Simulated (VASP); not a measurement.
## PbF2 (Fluorocronite): the relaxed cell at several levels

Aim: relax PbF2 (Fluorocronite) at several levels and hold each cell against experiment. The levels: PBE, LDA, r2SCAN and PBE + D3(BJ). LASPH is on for some levels and off for others; the table marks which. The start is a cell from a database of measured crystal structures.

Calculated with VASP 6.6.1; PBE; plane waves and PAW (Pb_d, F), in the first sound run; inputs show where later runs differ.

The database entry behind the starting cell differs from later determinations by our own check (about 0.2 % short, mineral), so it need not match the best structure at ambient conditions.

## (1) Starting point

Before any relaxation, the start is as follows. It takes space group Fm-3m (No. 225, cubic). The conventional cell has a = 5.931 Å, b = 5.931 Å, c = 5.931 Å, α = 90.00°, β = 90.00°, γ = 90.00°. Nearest to Pb lie 8 F at 2.57 Å. Nearest to F lie 4 Pb at 2.57 Å. Farther neighbours and most contacts between anions are not listed.

As a file:

```xyz
3
Lattice="0.0000 2.9653 2.9653 2.9653 0.0000 2.9653 2.9653 2.9653 0.0000" Properties=species:S:1:pos:R:3 pbc="T T T"
Pb    0.0000    0.0000    0.0000
F     1.4827    1.4827    1.4827
F     4.4480    4.4480    4.4480
```

## (2) Relaxation with PBE

The start need not lie at this functional's minimum. ISIF = 3 frees volume, shape and positions, and EDIFFG sets the threshold on forces and stress at which the search stops. PBE, the usual starting point, adds the gradient of the density.

INCAR

```
SYSTEM = PbF2
PREC = Accurate
ENCUT = 560
EDIFF = 1E-06
NELM = 100
ISMEAR = -1
SIGMA = 0.05
LREAL = .FALSE.
ALGO = Normal
GGA = PE
NBANDS = 20
LORBIT = 11
LWAVE = .FALSE.
LCHARG = .FALSE.
KPAR = 2
IBRION = 2
NSW = 60
ISIF = 3
EDIFFG = -0.01
```

POSCAR

```
PbF2
1.0
    0.0000000000      2.9653000000      2.9653000000
    2.9653000000      0.0000000000      2.9653000000
    2.9653000000      2.9653000000      0.0000000000
Pb F
1 2
Direct
    0.0000000000      0.0000000000      0.0000000000
    0.2500000000      0.2500000000      0.2500000000
    0.7500000000      0.7500000000      0.7500000000
```

KPOINTS

```
Automatic mesh
0
Gamma
8 8 8
0 0 0
```

PAW data sets: Pb_d and F (PBE family, release 64).

On the command line:

```console
mpirun -np 2 vasp_std
```

The program printed:

```text
[banner, memory and clock lines left out]
running    2 mpi-ranks, on    1 nodes
 distrk:  each k-point on    1 cores,    2 groups
 distr:  one band on    1 cores,    1 groups

 POSCAR found type information on POSCAR PbF
 POSCAR found :  2 types and       3 ions
 LDA part: xc-table for (Slater+PW92), standard interpolation
 POSCAR, INCAR and KPOINTS ok, starting setup
 FFT: planning ... GRIDC
 FFT: planning ... GRID_SOFT
 FFT: planning ... GRID
 WAVECAR not read
 entering main loop
       N       E                     dE             d eps       ncg     rms          rms(c)
DAV:   1     0.313655667102E+03    0.31366E+03   -0.15450E+04  1160   0.167E+03
DAV:   2     0.126357679573E+02   -0.30102E+03   -0.28535E+03  1248   0.459E+02
DAV:   3    -0.154070326517E+02   -0.28043E+02   -0.27641E+02  1340   0.148E+02
DAV:   4    -0.162457024193E+02   -0.83867E+00   -0.83791E+00  1328   0.268E+01
DAV:   5    -0.162734780606E+02   -0.27776E-01   -0.27773E-01  1436   0.511E+00    0.800E+00
DAV:   6    -0.143437001204E+02    0.19298E+01   -0.92507E+00  1596   0.244E+01    0.267E+00
DAV:   7    -0.143412042486E+02    0.24959E-02   -0.45210E-01  1176   0.427E+00    0.156E+00
DAV:   8    -0.143383949188E+02    0.28093E-02   -0.10112E-01  1216   0.367E+00    0.524E-01
DAV:   9    -0.143353754031E+02    0.30195E-02   -0.19418E-02  1504   0.106E+00    0.103E-01
DAV:  10    -0.143365246037E+02   -0.11492E-02   -0.14895E-03  1176   0.346E-01    0.313E-02
DAV:  11    -0.143365143512E+02    0.10252E-04   -0.11818E-04  1336   0.963E-02    0.963E-03
DAV:  12    -0.143365251623E+02   -0.10811E-04   -0.28004E-05  1208   0.453E-02    0.890E-03
DAV:  13    -0.143365236908E+02    0.14714E-05   -0.94995E-06  1472   0.302E-02    0.976E-04
DAV:  14    -0.143365237407E+02   -0.49843E-07   -0.46100E-07   764   0.561E-03
   1 F= -.14336524E+02 E0= -.14336524E+02  d E =-.143365E+02
 curvature:   0.00 expect dE= 0.000E+00 dE for cont linesearch  0.000E+00
 trial: gam= 0.00000 g(F)=  0.360E-47 g(S)=  0.292E-01 ort = 0.000E+00 (trialstep = 0.100E+01)
 search vector abs. value=  0.292E-01
 bond charge predicted
       N       E                     dE             d eps       ncg     rms          rms(c)
DAV:   1    -0.148040456758E+02   -0.46752E+00   -0.11339E+01  1504   0.476E+01    0.485E+00
DAV:   2    -0.143911025450E+02    0.41294E+00   -0.17976E+00  1304   0.133E+01    0.102E+00
DAV:   3    -0.143547862755E+02    0.36316E-01   -0.98279E-02  1476   0.474E+00    0.449E-01
DAV:   4    -0.143490278700E+02    0.57584E-02   -0.29202E-02  1460   0.241E+00    0.142E-01
DAV:   5    -0.143490687851E+02   -0.40915E-04   -0.24324E-03  1264   0.599E-01    0.553E-02
DAV:   6    -0.143489544866E+02    0.11430E-03   -0.50177E-04  1564   0.296E-01    0.134E-02
DAV:   7    -0.143489544068E+02    0.79789E-07   -0.33728E-05  1284   0.466E-02    0.405E-03
DAV:   8    -0.143489551858E+02   -0.77903E-06   -0.17263E-06  1124   0.120E-02
   2 F= -.14348955E+02 E0= -.14348955E+02  d E =-.124314E-01
 trial-energy change:   -0.012431  1 .order   -0.012742   -0.029169    0.003685
 step:   0.8819(harm=  0.8878)  dis= 0.00000  next Energy=   -14.349173 (dE=-0.126E-01)
 bond charge predicted
       N       E                     dE             d eps       ncg     rms          rms(c)
DAV:   1    -0.143555595104E+02   -0.66051E-02   -0.15431E-01  1500   0.535E+00    0.578E-01
DAV:   2    -0.143497563756E+02    0.58031E-02   -0.26118E-02  1304   0.156E+00    0.123E-01
DAV:   3    -0.143492360168E+02    0.52036E-03   -0.14681E-03  1508   0.567E-01    0.543E-02
DAV:   4    -0.143491598887E+02    0.76128E-04   -0.41287E-04  1424   0.287E-01    0.179E-02
DAV:   5    -0.143491662672E+02   -0.63785E-05   -0.45870E-05  1276   0.787E-02    0.928E-03
DAV:   6    -0.143491644170E+02    0.18502E-05   -0.11023E-05  1528   0.402E-02    0.167E-03
DAV:   7    -0.143491644297E+02   -0.12779E-07   -0.58698E-07   728   0.709E-03
   3 F= -.14349164E+02 E0= -.14349164E+02  d E =-.126407E-01
 curvature:  -0.44 expect dE=-0.288E-06 dE for cont linesearch -0.288E-06
 trial: gam=-0.00470 g(F)=  0.936E-47 g(S)=  0.651E-06 ort = 0.138E-03 (trialstep = 0.976E+00)
 search vector abs. value=  0.115E-09
 reached required accuracy - stopping structural energy minimisation
```

Run time: 53 s. Hardware: 2 MPI ranks of AMD EPYC 7R43, shared host; peak memory 0.35 GiB.

Lines that name or quote the potential files are left out of all logs, and their timing lines are given in words.

Parts of OUTCAR (step 2):

```text
ion  position               nearest neighbor table
   1  0.000  0.000  0.000-   2 2.57   3 2.57   3 2.57   3 2.57   3 2.57   2 2.57   2 2.57   2 2.57

  LATTYP: Found a face centered cubic cell.
 ALAT       =     5.9306000000

 Subroutine GETGRP returns: Found 48 space group operations
 (whereof 48 operations were pure point group operations)

The static configuration has the point symmetry O_h .

 Found     29 irreducible k-points:

   k-points           NKPTS =     29   k-points in BZ     NKDIM =     29   number of bands    NBANDS=     20

   dimension x,y,z NGX =    32 NGY =   32 NGZ =   32
   dimension x,y,z NGXF=    64 NGYF=   64 NGZF=   64

   ENCUT  =  560.0 eV  41.16 Ry    6.42 a.u.   8.09  8.09  8.09*2*pi/ulx,y,z

   NELECT =      28.0000    total number of electrons

 k-points in reciprocal lattice and weights: Automatic mesh
   0.00000000  0.00000000  0.00000000       0.002
   0.12500000  0.00000000  0.00000000       0.016
   0.25000000  0.00000000  0.00000000       0.016
   0.37500000  0.00000000  0.00000000       0.016
   0.50000000  0.00000000  0.00000000       0.008
   0.12500000  0.12500000  0.00000000       0.012
   0.25000000  0.12500000  0.00000000       0.047
   0.37500000  0.12500000  0.00000000       0.047
   0.50000000  0.12500000  0.00000000       0.047
[...]
-0.37500000  0.50000000  0.12500000       0.023
  -0.25000000  0.50000000  0.25000000       0.012

 average (electrostatic) potential at core
       1 -93.4612       2 -75.5046       3 -75.5046

 E-fermi :   2.7131

 k-point     1 :       0.0000    0.0000    0.0000
  band No.  band energies     occupation
    ...
     10      -0.7810      2.00000
     11      -0.7810      2.00000
     12      -0.2936      2.00000
     13      -0.2936      2.00000
     14      -0.2936      2.00000
     15       8.2086      0.00000
     16       8.2086      0.00000
     17       8.2086      0.00000
     18      12.0218      0.00000
     19      16.5467      0.00000
    ...

 k-point     2 :       0.1250    0.0000    0.0000
  band No.  band energies     occupation
    ...
     10      -0.8085      2.00000
     11      -0.8085      2.00000
     12      -0.3184      2.00000
     13      -0.3184      2.00000
     14       0.0708      2.00000
     15       7.6928      0.00000
     16       8.3266      0.00000
     17       8.3266      0.00000
     18      12.8956      0.00000
     19      16.1262      0.00000
    ...

 k-point     3 :       0.2500    0.0000    0.0000
  band No.  band energies     occupation
    ...
     10      -0.8730      2.00000
     11      -0.8730      2.00000
     12      -0.3782      2.00000
     13      -0.3782      2.00000
     14       0.7192      2.00000
     15       6.9835      0.00000
     16       8.6148      0.00000
     17       8.6148      0.00000
     18      14.1891      0.00000
     19      15.5636      0.00000
    ...

  Total        0.0036745      0.0036745      0.0036745      0.0000000      0.0000000     -0.0000000
  in kB        0.1092411      0.1092411      0.1092411      0.0000000      0.0000000     -0.0000000
  external PRESSURE =       0.1092411 kB  Pullay stress =       0.0000000 kB

  energy-cutoff  :      560.00
  volume of cell :       53.89
      direct lattice vectors                 reciprocal lattice vectors
     0.000000000  2.998000859  2.998000859    -0.166777804  0.166777804  0.166777804
     2.998000859  0.000000000  2.998000859     0.166777804 -0.166777804  0.166777804
     2.998000859  2.998000859 -0.000000000     0.166777804  0.166777804 -0.166777804

 POSITION                                       TOTAL-FORCE (eV/Angst)
 -----------------------------------------------------------------------------------
      0.00000      0.00000      0.00000        -0.000000     -0.000000     -0.000000
      1.49900      1.49900      1.49900        -0.000000     -0.000000      0.000000
      4.49700      4.49700      4.49700         0.000000      0.000000     -0.000000
 -----------------------------------------------------------------------------------
    total drift:                                0.000000     -0.000000      0.000000

  FREE ENERGIE OF THE ION-ELECTRON SYSTEM (eV)
  ---------------------------------------------------
  free  energy   TOTEN  =       -14.3491644297 eV

  energy  without entropy=      -14.3491644297  energy(sigma->0) =      -14.34916443

 reached required accuracy - stopping structural energy minimisation

 total charge
# of ion       s       p       d       tot
------------------------------------------
    1        1.551   0.274   9.862  11.687
    2        1.739   4.321   0.000   6.059
    3        1.739   4.321   0.000   6.059
--------------------------------------------------
tot          5.029   8.915   9.862  23.806

[... 3 further parts left out ...]
```

CONTCAR:

```
PbF2
   1.00000000000000
     0.0000000000000000    2.9980008589643146    2.9980008589643146
     2.9980008589643146    0.0000000000000000    2.9980008589643146
     2.9980008589643146    2.9980008589643146   -0.0000000000000000
  Pb              F
     1     2
Direct
     0.0000000000000000    0.0000000000000000    0.0000000000000000
     0.2500000000000000    0.2500000000000000    0.2500000000000000
     0.7500000000000000    0.7500000000000000    0.7500000000000000
```

The gap is read on the k-mesh alone, so it is an upper bound where the band edges lie off the mesh. The run keeps the 48 symmetry operations of its start, so it cannot find a distortion of lower symmetry.

Relaxation path:

| step | energy less that of the first step (eV) | largest force (eV/Å) | pressure (GPa) | volume (Å³) |
| --- | --- | --- | --- | --- |
| 1 | 0.0000 | 0.0000 | 2.39 | 52.15 |
| 2 | -0.0124 | 0.0000 | -0.29 | 54.13 |
| 3 | -0.0126 | 0.0000 | 0.01 | 53.89 |

| conventional cell, symmetrised | before | after | change |
| --- | --- | --- | --- |
| a (Å) | 5.931 | 5.996 | +1.1 % |
| b (Å) | 5.931 | 5.996 | +1.1 % |
| c (Å) | 5.931 | 5.996 | +1.1 % |
| volume (Å³/atom) | 17.38 | 17.96 | +3.3 % |

The relaxed structure:

```cif
data_structure
_symmetry_space_group_name_H-M 'P 1'
_symmetry_Int_Tables_number 1
_cell_length_a 4.2398
_cell_length_b 4.2398
_cell_length_c 4.2398
_cell_angle_alpha 60.000
_cell_angle_beta 60.000
_cell_angle_gamma 60.000
_cell_volume 53.89
loop_
_atom_site_label
_atom_site_type_symbol
_atom_site_fract_x
_atom_site_fract_y
_atom_site_fract_z
_atom_site_occupancy
Pb1 Pb 0.00000 0.00000 0.00000 1
F2 F 0.25000 0.25000 0.25000 1
F3 F 0.75000 0.75000 0.75000 1
```

Numbers from this step:

```
electrons                       : 28
bands                           : 20
irreducible k-points            : 29
symmetry operations             : 48
free energy (TOTEN)             : -14.35 eV
Fermi energy                    : 2.713 eV
pressure                        : 0.01092 GPa
metallic                        : no
valence top at k                : -0.25, 0.5, 0.25
conduction bottom at k          : 0.5, 0.5, 0
least direct gap at k           : 0.5, 0.5, 0
SCF cycles over all ionic steps : 29
gap on the k-mesh               : 4.419 eV
least direct gap on the k-mesh  : 4.561 eV
```

It ends with forces that vanish by symmetry and a pressure of 0.01 GPa. The volume lies +3.3 % from that of the database's start. The conventional cell has a = 5.996 Å.

(Continued in part 2 of 3.)

[Lines on the potential files, build, host, timing and source positions are cut from VASP's logs without a mark.]

[Logs are printed without paths, hosts, clocks, repeated set-up lines and the standing remarks that a program may print on its own settings, such as how far it seeks lower states.]

[Hosts, paths, dates, database ids (printed as entryN), source tags and the programs' standing remarks are cut or masked in the printed files.]

[A measured line is paired with the nearest computed mode of its activity, which favours agreement.]

[In band tables of VASP the shares of atoms and orbitals are scaled to a sum of 1 inside the atoms' spheres.]
